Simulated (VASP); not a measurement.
# CrCuO2: structure and properties in VASP, part 11 of 12

How well does PBEsol + U reproduce what experiment finds for CrCuO2? The cell is relaxed first, and properties follow on it. The start is a cell from a database of measured crystal structures.

VASP 6.6.1, plane waves and PAW; the level of theory is named at each step.

Still holding for the runs below: The magnetic order comes from the search above, where another run lay slightly lower; longer or canted patterns were not tried. Experiment finds antiferromagnetic order in this phase (below 24.2 K, arxiv:1109.1747), so this ferromagnetic run describes another state.

So far, gap on the k-mesh (eV): step 2 (magnetic order: ferromagnetic) 1.95; step 4 (magnetic order: antiferromagnetic, q = (0, 0, 1/2)) 2.20; step 8 (relaxing cell and atoms (PBEsol + U)) 1.98; step 9 (second relaxation) 1.88; step 12 (total and projected DOS (PBEsol + U)) 1.90. The relaxed cell has a = 3.016, c = 16.953 Å (conventional setting).

### Step 13. Optical spectrum (PBEsol + U)

Level of this step: PBEsol, DFT+U (Cr d 5 eV, Cu d 3 eV), spin-polarised from a ferromagnetic start; plane waves and PAW (Cr_pv, Cu, O) (VASP).

LOPTICS sums transitions from filled to empty bands. NBANDS is raised for it.

INCAR

```
SYSTEM = CrCuO2
PREC = Accurate
ENCUT = 520
EDIFF = 1E-06
NELM = 100
ISMEAR = 0
SIGMA = 0.05
LREAL = .FALSE.
ALGO = Normal
GGA = PS
NBANDS = 49
ISPIN = 2
MAGMOM = 3.013 0.003 -0.053 -0.053
LDAU = .TRUE.
LDAUTYPE = 2
LDAUL = 2 2 -1
LDAUU = 5 3 0
LDAUJ = 0 0 0
LDAUPRINT = 1
LASPH = .TRUE.
LMAXMIX = 4
LORBIT = 11
LWAVE = .FALSE.
LCHARG = .FALSE.
KPAR = 8
LOPTICS = .TRUE.
NEDOS = 1500
CSHIFT = 0.1
```

POSCAR

```
CrCuO2
1.0
    1.5080271680      2.6119796741      0.0000000000
   -1.5080271680      2.6119796741      0.0000000000
    0.0000000000     -1.7413197827      5.6511604282
Cr Cu O
1 1 2
Direct
    0.5000000000      0.5000000000      0.5000000000
    0.0000000000      0.0000000000      0.0000000000
    0.1075055642      0.1075055642      0.3225166926
    0.8924944358      0.8924944358      0.6774833074
```

KPOINTS

```
Automatic mesh
0
Gamma
10 10 10
0 0 0
```

Potentials, in the order of the species: Cr_pv, Cu and O (PBE family, release 64).

Command:

```
$ mpirun -np 8 vasp_std
```

Log:

```text
[... set-up lines as in an earlier step ...]
 entering main loop
       N       E                     dE             d eps       ncg     rms          rms(c)
DAV:   1     0.347759329926E+03    0.34776E+03   -0.15399E+04 27414   0.964E+02
DAV:   2     0.525864143596E+01   -0.34250E+03   -0.30692E+03 23065   0.287E+02
DAV:   3    -0.293913160865E+02   -0.34650E+02   -0.32408E+02 25365   0.857E+01
DAV:   4    -0.301025236538E+02   -0.71121E+00   -0.70879E+00 26423   0.127E+01
DAV:   5    -0.301092312271E+02   -0.67076E-02   -0.67069E-02 25536   0.132E+00    0.221E+01
DAV:   6    -0.271858789334E+02    0.29234E+01   -0.98166E+00 30628   0.437E+01    0.150E+01
DAV:   7    -0.268936840823E+02    0.29219E+00   -0.22196E+00 29733   0.291E+01    0.835E+00
DAV:   8    -0.269218238775E+02   -0.28140E-01   -0.23126E-01 33402   0.325E+00    0.450E+00
DAV:   9    -0.269236694428E+02   -0.18456E-02   -0.23824E-02 31963   0.275E+00    0.638E-01
DAV:  10    -0.269255981039E+02   -0.19287E-02   -0.13366E-02 26930   0.784E-01    0.194E-01
DAV:  11    -0.269258000216E+02   -0.20192E-03   -0.79774E-04 32769   0.508E-01    0.143E-01
DAV:  12    -0.269258850438E+02   -0.85022E-04   -0.21083E-04 33241   0.162E-01    0.636E-02
DAV:  13    -0.269259004357E+02   -0.15392E-04   -0.29548E-05 33553   0.888E-02    0.250E-02
DAV:  14    -0.269259024291E+02   -0.19933E-05   -0.64469E-06 33964   0.244E-02    0.724E-03
DAV:  15    -0.269259026011E+02   -0.17205E-06   -0.59761E-07 20934   0.513E-03
   1 F= -.26925903E+02 E0= -.26925903E+02  d E =-.280472E-15  mag=     3.0000
 optical routines
 imaginary and real dielectric function
 recalculating local potential from charge density
 direction            1
 direction            2
 direction            3
```

Wall time 82 s (8 MPI ranks of Intel Xeon Platinum 8488C (Sapphire Rapids), shared host); peak memory 6.9 GiB; 11 min of CPU time.

Parts of OUTCAR (step 13):

```text
   k-points           NKPTS =    116   k-points in BZ     NKDIM =    116   number of bands    NBANDS=     49

   NELECT =      35.0000    total number of electrons

atom =   1  type =  1  l = 2

 onsite density matrix

spin component  1

  0.7142 -0.0000  0.0000  0.3122 -0.0000
 -0.0000  0.5534 -0.0000 -0.0000  0.3122
  0.0000 -0.0000  0.9541 -0.0000 -0.0000
  0.3122 -0.0000 -0.0000  0.5534 -0.0000
 -0.0000  0.3122 -0.0000 -0.0000  0.7142

spin component  2

  0.1102 -0.0000 -0.0000 -0.0771 -0.0000
 -0.0000  0.1345  0.0000  0.0000 -0.0771
 -0.0000  0.0000  0.0359 -0.0000 -0.0000
 -0.0771  0.0000 -0.0000  0.1345 -0.0000
 -0.0000 -0.0771 -0.0000 -0.0000  0.1102

 occupancies and eigenvectors

  o =  0.0359  v =  0.0000  0.0000  0.0000  0.0000  0.0000  0.0000  0.0000  1.0000  0.0000  0.0000      0.0000  0.0000  0.0000  0.0000  0.0000  0.0000  0.0000  0.0000  0.0000  0.0000
  o =  0.0443  v =  0.0000  0.0000  0.0000  0.0000  0.0000  0.0000  0.6498 -0.0000  0.0000  0.7601      0.0000  0.0000  0.0000  0.0000  0.0000  0.0000  0.0000  0.0000  0.0000  0.0000
  o =  0.0443  v =  0.0000  0.0000  0.0000  0.0000  0.0000  0.7601 -0.0000 -0.0000  0.6498 -0.0000      0.0000  0.0000  0.0000  0.0000  0.0000  0.0000  0.0000  0.0000  0.0000  0.0000
  o =  0.2004  v =  0.0000  0.0000  0.0000  0.0000  0.0000  0.0000  0.7601  0.0000 -0.0000 -0.6498      0.0000  0.0000  0.0000  0.0000  0.0000  0.0000  0.0000  0.0000  0.0000  0.0000
  o =  0.2004  v =  0.0000  0.0000  0.0000  0.0000  0.0000  0.6498 -0.0000  0.0000 -0.7601  0.0000      0.0000  0.0000  0.0000  0.0000  0.0000  0.0000  0.0000  0.0000  0.0000  0.0000
  o =  0.3114  v =  0.0000 -0.7904  0.0000 -0.0000  0.6126  0.0000  0.0000  0.0000  0.0000  0.0000      0.0000  0.0000  0.0000  0.0000  0.0000  0.0000  0.0000  0.0000  0.0000  0.0000
  o =  0.3114  v =  0.6126  0.0000 -0.0000 -0.7904  0.0000  0.0000  0.0000  0.0000  0.0000  0.0000      0.0000  0.0000  0.0000  0.0000  0.0000  0.0000  0.0000  0.0000  0.0000  0.0000
  o =  0.9541  v =  0.0000 -0.0000 -1.0000  0.0000 -0.0000  0.0000  0.0000  0.0000  0.0000  0.0000      0.0000  0.0000  0.0000  0.0000  0.0000  0.0000  0.0000  0.0000  0.0000  0.0000
  o =  0.9562  v =  0.0000 -0.6126  0.0000 -0.0000 -0.7904  0.0000  0.0000  0.0000  0.0000  0.0000      0.0000  0.0000  0.0000  0.0000  0.0000  0.0000  0.0000  0.0000  0.0000  0.0000
  o =  0.9562  v = -0.7904  0.0000 -0.0000 -0.6126  0.0000  0.0000  0.0000  0.0000  0.0000  0.0000      0.0000  0.0000  0.0000  0.0000  0.0000  0.0000  0.0000  0.0000  0.0000  0.0000

atom =   2  type =  2  l = 2

 onsite density matrix

spin component  1

  0.9462 -0.0000  0.0000 -0.0011 -0.0000
 -0.0000  0.9600  0.0000 -0.0000 -0.0011
  0.0000  0.0000  0.8514 -0.0000 -0.0000
 -0.0011 -0.0000 -0.0000  0.9600 -0.0000
 -0.0000 -0.0011 -0.0000 -0.0000  0.9462

spin component  2

 occupancies and eigenvectors

  o =  0.8511  v =  0.0000  0.0000  0.0000  0.0000  0.0000 -0.0000 -0.0000  1.0000  0.0000  0.0000      0.0000  0.0000  0.0000  0.0000  0.0000  0.0000  0.0000  0.0000  0.0000  0.0000
  o =  0.8514  v = -0.0000 -0.0000  1.0000  0.0000  0.0000  0.0000  0.0000  0.0000  0.0000  0.0000      0.0000  0.0000  0.0000  0.0000  0.0000  0.0000  0.0000  0.0000  0.0000  0.0000
  o =  0.9461  v = -0.0000  0.0805 -0.0000 -0.0000  0.9968  0.0000  0.0000  0.0000  0.0000  0.0000      0.0000  0.0000  0.0000  0.0000  0.0000  0.0000  0.0000  0.0000  0.0000  0.0000
  o =  0.9461  v = -0.9968 -0.0000  0.0000 -0.0805 -0.0000  0.0000  0.0000  0.0000  0.0000  0.0000      0.0000  0.0000  0.0000  0.0000  0.0000  0.0000  0.0000  0.0000  0.0000  0.0000
  o =  0.9466  v =  0.0000  0.0000  0.0000  0.0000  0.0000  1.0000 -0.0000 -0.0000 -0.0043  0.0000      0.0000  0.0000  0.0000  0.0000  0.0000  0.0000  0.0000  0.0000  0.0000  0.0000
  o =  0.9466  v =  0.0000  0.0000  0.0000  0.0000  0.0000 -0.0000 -0.0043 -0.0000  0.0000  1.0000      0.0000  0.0000  0.0000  0.0000  0.0000  0.0000  0.0000  0.0000  0.0000  0.0000
  o =  0.9601  v = -0.0000 -0.9968 -0.0000  0.0000  0.0805  0.0000  0.0000  0.0000  0.0000  0.0000      0.0000  0.0000  0.0000  0.0000  0.0000  0.0000  0.0000  0.0000  0.0000  0.0000
  o =  0.9601  v =  0.0805 -0.0000 -0.0000 -0.9968  0.0000  0.0000  0.0000  0.0000  0.0000  0.0000      0.0000  0.0000  0.0000  0.0000  0.0000  0.0000  0.0000  0.0000  0.0000  0.0000
  o =  0.9657  v =  0.0000  0.0000  0.0000  0.0000  0.0000 -0.0000 -1.0000 -0.0000 -0.0000 -0.0043      0.0000  0.0000  0.0000  0.0000  0.0000  0.0000  0.0000  0.0000  0.0000  0.0000
  o =  0.9657  v =  0.0000  0.0000  0.0000  0.0000  0.0000  0.0043 -0.0000 -0.0000  1.0000 -0.0000      0.0000  0.0000  0.0000  0.0000  0.0000  0.0000  0.0000  0.0000  0.0000  0.0000

 E-fermi :   5.3355

 spin component 1
 k-point     1 :       0.0000    0.0000    0.0000
  band No.  band energies     occupation
    ...
     15       2.9726      1.00000
     16       3.0598      1.00000
     17       3.0598      1.00000
     18       3.5113      1.00000
     19       3.5113      1.00000
     20       7.8273      0.00000
     21       8.6130      0.00000
     22       8.6130      0.00000
     23      10.3163      0.00000
     24      12.0451      0.00000
    ...

 k-point     2 :       0.1000   -0.0000    0.0000
  band No.  band energies     occupation
    ...
     15       2.9826      1.00000
     16       3.0608      1.00000
     17       3.1165      1.00000
     18       3.5667      1.00000
     19       3.7091      1.00000
     20       7.9828      0.00000
     21       8.3607      0.00000
     22       8.5667      0.00000
     23      10.3162      0.00000
     24      12.5068      0.00000
    ...

  Total        0.0206859      0.0206859      0.0040884      0.0000000      0.0000000      0.0000000
  in kB        0.7444556      0.7444556      0.1471337      0.0000000      0.0000000      0.0000000
  external PRESSURE =       0.5453483 kB  Pullay stress =       0.0000000 kB

 POSITION                                       TOTAL-FORCE (eV/Angst)
 -----------------------------------------------------------------------------------
      0.00000      1.74132      2.82558        -0.000000     -0.000000      0.000000
      0.00000      0.00000      0.00000         0.000000      0.000000      0.000000
      0.00000      0.00000      1.82259         0.000000     -0.000000     -0.001719
      0.00000      3.48264      3.82857         0.000000      0.000000      0.001719
 -----------------------------------------------------------------------------------
    total drift:                               -0.000000      0.000000     -0.000000

  FREE ENERGIE OF THE ION-ELECTRON SYSTEM (eV)
  ---------------------------------------------------
  free  energy   TOTEN  =       -26.9259026011 eV

  energy  without entropy=      -26.9259026011  energy(sigma->0) =      -26.92590260

 plasma frequency squared (from intraband transitions) (eV^2)
  --------------------------------------------------------------------------------------
       0.000       0.000       0.000
       0.000       0.000       0.000
       0.000       0.000       0.000

[... 9 parts as in an earlier step ...]

[... 14 further parts left out ...]
```

These are independent-particle spectra without excitons or local fields, and fine structure depends on the mesh and on CSHIFT.

Numbers from this step:

```
bands                          : 49
irreducible k-points           : 116
Fermi energy                   : 5.335 eV
pressure                       : 0.05453 GPa
valence top at k               : -0.4, 0.3, 0.2
conduction bottom at k         : 0.3, 0.3, 0.1
least direct gap at k          : 0.4, 0.4, 0.1
gap on the k-mesh              : 1.836 eV
least direct gap on the k-mesh : 2.441 eV
```

The imaginary dielectric function has structure finer than the step of the table below, so its rows give means over 1 eV, whole bins alone (the curve runs from 0 to 25.0 eV). Peaks (eV: height): xx 3.9: 9.73, 6.8: 5.37; zz 4.3: 7.67, 6.3: 6.27, 11.0: 2.81.

The imaginary dielectric function by photon energy; means over each step:

```
photon energy (eV)      xx      zz
                 1  0.0802  0.0439
                 2   0.610   0.174
                 3    5.66    2.83
                 4    8.89    5.99
                 5    5.86    4.37
                 6    4.03    5.50
                 7    4.54    4.45
                 8    3.10    4.04
                 9    3.00    3.27
                10    1.76    2.15
                11    1.48    2.46
                12    1.38    1.75
                13    1.30    1.69
                14    1.61    1.84
                15    1.84    1.64
                16    1.77    1.40
                17    1.60    1.32
                18    1.38    1.26
                19    1.34    1.26
                20    1.34    1.12
                21    1.17    1.12
                22   0.987   0.994
                23   0.894   0.974
                24   0.734   0.966
```

The real dielectric function by photon energy:

```
photon energy (eV)      xx      zz
                 0    6.99    5.88
                 1    7.33    6.07
                 2    8.99    6.89
                 3    9.08    9.21
                 4    4.60    6.87
                 5    1.27    3.26
                 6    2.10    3.86
                 7  0.0240    1.10
                 8    1.06    1.31
                 9   0.142  0.0661
                10   0.179   0.335
                11   0.695   0.691
                12   0.791   0.302
                13    1.16    1.27
                14    1.38   0.647
                15   0.883   0.517
                16   0.732   0.624
                17   0.730   0.618
                18   0.525   0.623
                19   0.633   0.554
                20   0.453   0.464
                21   0.254   0.469
                22   0.340   0.562
                23   0.260   0.438
                24   0.442   0.384
```

(Part 11 of 12 ends here.)

[Lines on the potential files, build, host, timing and source positions are cut from VASP's logs without a mark.]

[Logs are printed without paths, hosts, clocks, repeated set-up lines and the standing remarks that a program may print on its own settings, such as how far it seeks lower states.]

[Hosts, paths, dates, database ids (printed as entryN), source tags and the programs' standing remarks are cut or masked in the printed files.]

[A measured line is paired with the nearest computed mode of its activity, which favours agreement.]

[In band tables of VASP the shares of atoms and orbitals are scaled to a sum of 1 inside the atoms' spheres.]
